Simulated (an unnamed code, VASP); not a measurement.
**SnPt3: VASP beside the unnamed code**

```
Sn Pt
1.0
     4.00000    0.00000    0.00000
     0.00000    4.00000    0.00000
     0.00000    0.00000    4.00000
Sn Pt
1 3
Direct
  0.00000 0.00000 0.00000
  0.00000 0.50000 0.50000
  0.50000 0.00000 0.50000
  0.50000 0.50000 0.00000
```

Alike in both runs: task single point; functional PBE; k mesh 8 × 8 × 8; occupations fermi-dirac, width 0.05 eV; no spin polarisation.

```csv
,VASP,unnamed code
version,VASP 6.6.1,unnamed code
potentials or method,"VASP PAW PBE potentials, release 64 (Sn_d, Pt), cutoff 520 eV","all-electron LAPW, scalar-relativistic"
```

|  | VASP | unnamed code | unnamed code less VASP |
| --- | --- | --- | --- |
| pressure (GPa) | 10.0 | 10.0 | +0.05 |

The unnamed code ran all-electron here, so the differences hold the error of VASP's frozen core and of both bases.

The runs have no spin-orbit coupling, so splittings on Pt are missing.
